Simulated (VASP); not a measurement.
# Y3PbC (Pm-3m) in VASP: further runs

Y3PbC is run at these levels: LDA, BLYP; tasks: single point.

Program: VASP 6.6.1. These are calculated values, not measurements. Logs are shortened: lines on timing, memory, paths and dates and some standing lists are left out, and cuts for length are marked.

### Step 1. The cell of the first run

Symmetry: Pm-3m, No. 221, cubic system. The conventional cell has a = 4.910 Å, b = 4.910 Å, c = 4.910 Å, α = 90.00°, β = 90.00°, γ = 90.00°. Within 3.2 Å of Y (site symmetry 4/mmm) lie 2 C at 2.45 Å. Within 4.6 Å of Pb (site symmetry m-3m) lie 12 Y at 3.47 Å and 8 C at 4.25 Å. C (site symmetry m-3m) has 6 Y at 2.45 Å within 3.2 Å.

### Step 2. Single point, LDA

The input, INCAR:

```
PREC = Accurate
ENCUT = 600
EDIFF = 1E-6
ISMEAR = -1
SIGMA = 0.1
LREAL = False
LASPH = True
NELM = 120
ALGO = Normal
ISIF = 2
LWAVE = False
LCHARG = True
LELF = True
LVHAR = True
NBANDS = 34
GGA_COMPAT = False
```

The input, KPOINTS:

```
regular mesh
0
Gamma
  5 5 5
```

The input, POSCAR:

```
Y3PbC
1.0
    4.9095349000      0.0000000000      0.0000000000
    0.0000000000      4.9095349000      0.0000000000
    0.0000000000      0.0000000000      4.9095349000
Y Pb C
3 1 1
Direct
    0.5000000000      0.0000000000      0.5000000000
    0.0000000000      0.5000000000      0.5000000000
    0.5000000000      0.5000000000      0.0000000000
    0.0000000000      0.0000000000      0.0000000000
    0.5000000000      0.5000000000      0.5000000000
```

Potentials or basis: VASP PAW LDA potentials, release 64 (Y_sv, Pb_d, C).

On the command line:

```sh
$ cat potpaw_LDA.64/Y_sv/POTCAR potpaw_LDA.64/Pb_d/POTCAR potpaw_LDA.64/C/POTCAR > POTCAR
$ mpirun -np 1 vasp_std > vasp.out
```

OUTCAR:

```text
PREC = Accurate
   ENCUT = 600
   EDIFF = 1E-6
   ISMEAR = -1
   LREAL = False
   LASPH = True
   NELM = 120
   ISIF = 2

 ion  position               nearest neighbor table
   1  0.500  0.000  0.500-   5 2.45   5 2.45   4 3.47   2 3.47   3 3.47   4 3.47   2 3.47   3 3.47
                             3 3.47   3 3.47   2 3.47   4 3.47   4 3.47   2 3.47
   2  0.000  0.500  0.500-   5 2.45   5 2.45   4 3.47   1 3.47   3 3.47   4 3.47   1 3.47   4 3.47
                             4 3.47   1 3.47   3 3.47   3 3.47   3 3.47   1 3.47
   3  0.500  0.500  0.000-   5 2.45   5 2.45   4 3.47   1 3.47   1 3.47   2 3.47   2 3.47   1 3.47
                             4 3.47   1 3.47   2 3.47   4 3.47   2 3.47   4 3.47
   4  0.000  0.000  0.000-   1 3.47   2 3.47   3 3.47   1 3.47   2 3.47   2 3.47   3 3.47   2 3.47
                             1 3.47   3 3.47   1 3.47   3 3.47
   5  0.500  0.500  0.500-   1 2.45   2 2.45   3 2.45   3 2.45   1 2.45   2 2.45

  LATTYP: Found a simple cubic cell.
 ALAT       =     4.9095349000

  Lattice vectors:

 A1 = (   4.9095349000,   0.0000000000,   0.0000000000)
 A2 = (   0.0000000000,   4.9095349000,   0.0000000000)
 A3 = (   0.0000000000,   0.0000000000,   4.9095349000)

Analysis of symmetry for initial positions (statically):
=====================================================================
 Subroutine PRICEL returns:
 Original cell was already a primitive cell.

 Routine SETGRP: Setting up the symmetry group for a
 simple cubic supercell.

 Subroutine GETGRP returns: Found 48 space group operations
 (whereof 48 operations were pure point group operations)
 out of a pool of 48 trial point group operations.

The static configuration has the point symmetry O_h .

Analysis of symmetry for dynamics (positions and initial velocities):
=====================================================================
 Subroutine PRICEL returns:
 Original cell was already a primitive cell.

 Routine SETGRP: Setting up the symmetry group for a
 simple cubic supercell.

 Subroutine GETGRP returns: Found 48 space group operations
 (whereof 48 operations were pure point group operations)
 out of a pool of 48 trial point group operations.

The dynamic configuration has the point symmetry O_h .

 Subroutine INISYM returns: Found 48 space group operations
 (whereof 48 operations are pure point group operations),
 and found     1 'primitive' translations

----------------------------------------------------------------------------------------

                                     Primitive cell

  volume of cell :     118.3371

  direct lattice vectors                    reciprocal lattice vectors
     4.909534900  0.000000000  0.000000000     0.203685282  0.000000000  0.000000000
     0.000000000  4.909534900  0.000000000     0.000000000  0.203685282  0.000000000
     0.000000000  0.000000000  4.909534900     0.000000000  0.000000000  0.203685282

  length of vectors
     4.909534900  4.909534900  4.909534900     0.203685282  0.203685282  0.203685282

  position of ions in fractional coordinates (direct lattice)
     0.500000000  0.000000000  0.500000000
     0.000000000  0.500000000  0.500000000
     0.500000000  0.500000000  0.000000000
     0.000000000  0.000000000  0.000000000
     0.500000000  0.500000000  0.500000000

  ion indices of the primitive-cell ions
   primitive index   ion index
                 1           1
                 2           2
                 3           3
                 4           4
                 5           5

----------------------------------------------------------------------------------------

 KPOINTS: regular mesh

Automatic generation of k-mesh.
 Grid dimensions read from file:
 generate k-points for:    5    5    5

 Generating k-lattice:

  Cartesian coordinates                     Fractional coordinates (reciprocal lattice)
     0.040737056  0.000000000  0.000000000     0.200000000  0.000000000  0.000000000
     0.000000000  0.040737056  0.000000000     0.000000000  0.200000000  0.000000000
     0.000000000  0.000000000  0.040737056     0.000000000  0.000000000  0.200000000

  Length of vectors
     0.040737056  0.040737056  0.040737056

  Shift w.r.t. Gamma in fractional coordinates (k-lattice)
     0.000000000  0.000000000  0.000000000

 Subroutine IBZKPT returns following result:
 ===========================================

 Found     10 irreducible k-points:

 Following reciprocal coordinates:
            Coordinates               Weight
  0.000000  0.000000  0.000000      1.000000
  0.200000  0.000000  0.000000      6.000000
  0.400000  0.000000  0.000000      6.000000
  0.200000  0.200000  0.000000     12.000000
  0.400000  0.200000  0.000000     24.000000
  0.400000  0.400000  0.000000     12.000000
  0.200000  0.200000  0.200000      8.000000
  0.400000  0.200000  0.200000     24.000000
  0.400000  0.400000  0.200000     24.000000
  0.400000  0.400000  0.400000      8.000000
   k-points           NKPTS =     10   k-points in BZ     NKDIM =     10   number of bands    NBANDS=     34
   number of dos      NEDOS =    301   number of ions     NIONS =      5
   total plane-waves  NPLWV =  64000
   dimension x,y,z NGX =    40 NGY =   40 NGZ =   40
   dimension x,y,z NGXF=    80 NGYF=   80 NGZF=   80
   ions per type =               3   1   1
   NGX,Y,Z   is equivalent  to a cutoff of  13.54, 13.54, 13.54 a.u.
   NGXF,Y,Z  is equivalent  to a cutoff of  27.09, 27.09, 27.09 a.u.
 SYSTEM =  unknown system
   PREC   = accura    normal or accurate (medium, high low for compatibility)
   ISTART =      0    job   : 0-new  1-cont  2-samecut
   ICHARG =      2    charge: 1-file 2-atom 10-const
   ISPIN  =      1    spin polarized calculation?
   LNONCOLLINEAR =      F non collinear calculations
   LSORBIT =      F    spin-orbit coupling
   LASPH  =      T    aspherical Exc in radial PAW
   ENCUT  =  600.0 eV  44.10 Ry    6.64 a.u.   9.81  9.81  9.81*2*pi/ulx,y,z
   NELM   =    120;   NELMIN=  2; NELMDL= -5     # of ELM steps
   EDIFF  = 0.1E-05   stopping-criterion for ELM
   LREAL  =      F    real-space projection
   EDIFFG = 0.1E-04   stopping-criterion for IOM
   NSW    =      0    number of steps for IOM
   IBRION =     -1    ionic relax: 0-MD 1-quasi-New 2-CG
   NFREE  =      0    steps in history (QN), initial steepest desc. (CG)
   ISIF   =      2    stress and relaxation
   ISYM   =      2    0-nonsym 1-usesym 2-fastsym
   POTIM  = 0.5000    time-step for ionic-motion
   TEBEG  =    0.0;   TEEND  =   0.0 temperature during run
   PSTRESS=    0.0 pullay stress
   NELECT =      51.0000    total number of electrons
   NUPDOWN=      -1.0000    fix difference up-down
   EMIN   =  10.00;   EMAX   =-10.00  energy-range for DOS
   EFERMI =   0.00;   METHOD = LEGACY
   ISMEAR =    -1;   SIGMA  =   0.10  broadening in eV -4-tet -1-fermi 0-gaus
   EFERMI_NEDOS =   21; number of points for ismear=-14 and -15
   IALGO  =     38    algorithm
   IMIX   =      4    mixing-type and parameters
     AMIX     =   0.40;   BMIX     =  1.00
     AMIX_MAG =   1.60;   BMIX_MAG =  1.00
  volume/ion in A,a.u.               =      23.67       159.72
  Fermi-wavevector in a.u.,A,eV,Ry     =   1.236587  2.336810 20.805300  1.529146
  Thomas-Fermi vector in A             =   2.371189
   LORBIT       =      0    0 simple, 1 ext, 2 COOP (PROOUT), +10 PAW based schemes
   GGA     = CA    functional components
   LHFCALC =     F    Hartree Fock is set to
   AEXX    =    0.0000 exact exchange contribution
   IVDW    =     0    specifies the selected vdW correction
   LEPSILON=     F    determine dielectric tensor
   LRPA    =     F    only Hartree local field effects (RPA)
 non-spin polarized calculation
  energy-cutoff  :      600.00
  volume of cell :      118.34
 maximum number of plane-waves:      3975
 NGX is ok and might be reduce to    40
   NGX = 19   NGY = 19   NGZ = 19

 number of electron      50.9999992 magnetization

 Free energy of the ion-electron system (eV)
  ---------------------------------------------------
  ext. energy  EPLUGINS =         0.00000000
  ---------------------------------------------------
  free energy    TOTEN  =       -38.48404024 eV

  energy without entropy =      -38.41072130  energy(sigma->0) =      -38.44738077

 E-fermi :   5.0551     XC(G=0): -10.5329

 val. band max:        5.0417470582   @ k =   0.4000   0.0000   0.0000
 cond. band min:       5.2509730769   @ k =   0.4000   0.2000   0.0000
 fundamental gap:      0.2092260187
 Fermi energy:         5.0550948389

 k-point     1 :       0.0000    0.0000    0.0000
  band No.  band energies     occupation
      1     -37.3676      2.00000
      2     -37.2617      2.00000
      3     -37.2617      2.00000
      4     -17.7764      2.00000
      5     -17.7764      2.00000
      6     -17.7764      2.00000
[... 26 lines left out ...]
     33       7.8108      0.00000
     34       7.8108      0.00000

 k-point     2 :       0.2000    0.0000    0.0000
  band No.  band energies     occupation
      1     -37.3587      2.00000
      2     -37.2706      2.00000
      3     -37.2616      2.00000
      4     -17.7480      2.00000
      5     -17.7480      2.00000
      6     -17.7382      2.00000
[... 26 lines left out ...]
     33       8.2676      0.00000
     34       8.2676      0.00000

 k-point     3 :       0.4000    0.0000    0.0000
  band No.  band energies     occupation
      1     -37.3380      2.00000
      2     -37.2912      2.00000
      3     -37.2615      2.00000
      4     -17.6874      2.00000
      5     -17.6874      2.00000
      6     -17.6435      2.00000
[... 26 lines left out ...]
     33       7.9605      0.00000
     34       8.9409      0.00000
[... 186 lines left out ...]
 k-point     9 :       0.4000    0.4000    0.2000
  band No.  band energies     occupation
      1     -37.3109      2.00000
      2     -37.2932      2.00000
      3     -37.2856      2.00000
      4     -17.8262      2.00000
      5     -17.7614      2.00000
      6     -17.6818      2.00000
[... 26 lines left out ...]
     33       8.0580      0.00000
     34       8.4304      0.00000

 k-point    10 :       0.4000    0.4000    0.4000
  band No.  band energies     occupation
      1     -37.3031      2.00000
      2     -37.2930      2.00000
      3     -37.2930      2.00000
      4     -17.9318      2.00000
      5     -17.7645      2.00000
      6     -17.7597      2.00000
[... 26 lines left out ...]
     33       8.3660      0.00000
     34       8.3660      0.00000

------------------------ aborting loop because EDIFF is reached ----------------------------------------

  FORCE on cell =-STRESS in cart. coord.  units (eV):
  Direction    XX          YY          ZZ          XY          YZ          ZX
  --------------------------------------------------------------------------------------
  -------------------------------------------------------------------------------------
  Total       -3.4132844     -3.4132844     -3.4132844      0.0000000      0.0000000     -0.0000000
  in kB      -46.2127705    -46.2127705    -46.2127705      0.0000000      0.0000000     -0.0000000
  external PRESSURE =     -46.2127705 kB  Pullay stress =       0.0000000 kB

 VOLUME and BASIS-vectors are now :
 -----------------------------------------------------------------------------
  energy-cutoff  :      600.00
  volume of cell :      118.34
      direct lattice vectors                 reciprocal lattice vectors
     4.909534900  0.000000000  0.000000000     0.203685282  0.000000000  0.000000000
     0.000000000  4.909534900  0.000000000     0.000000000  0.203685282  0.000000000
     0.000000000  0.000000000  4.909534900     0.000000000  0.000000000  0.203685282

 POSITION                                       TOTAL-FORCE (eV/Angst)
 -----------------------------------------------------------------------------------
      2.45477      0.00000      2.45477         0.000000      0.000000      0.000000
      0.00000      2.45477      2.45477         0.000000      0.000000      0.000000
      2.45477      2.45477      0.00000         0.000000      0.000000      0.000000
      0.00000      0.00000      0.00000         0.000000      0.000000      0.000000
      2.45477      2.45477      2.45477         0.000000      0.000000      0.000000
 -----------------------------------------------------------------------------------
    total drift:                               -0.000000     -0.000000     -0.000000

  FREE ENERGIE OF THE ION-ELECTRON SYSTEM (eV)
  ---------------------------------------------------
  free  energy   TOTEN  =       -38.4840402445 eV

  energy  without entropy=      -38.4107213001  energy(sigma->0) =      -38.44738077
```

Run time: 62 s. Hardware: 1 thread of Intel Xeon 8481C, shared host; peak memory 0.23 GiB.

What came out:

```yaml
Free_energy: -38.4840 eV
Pressure: -4.6 GPa
Band_gap_on_the_k_mesh: zero (an odd number of electrons rules out a gap without spin polarisation)
```

Caveat: the cell stands under tension; spin-orbit coupling is left out, which moves the levels of the heavy elements.

[end of part 1 of 2]

The gap in the log of VASP goes by the Fermi energy; the results here count the filled bands.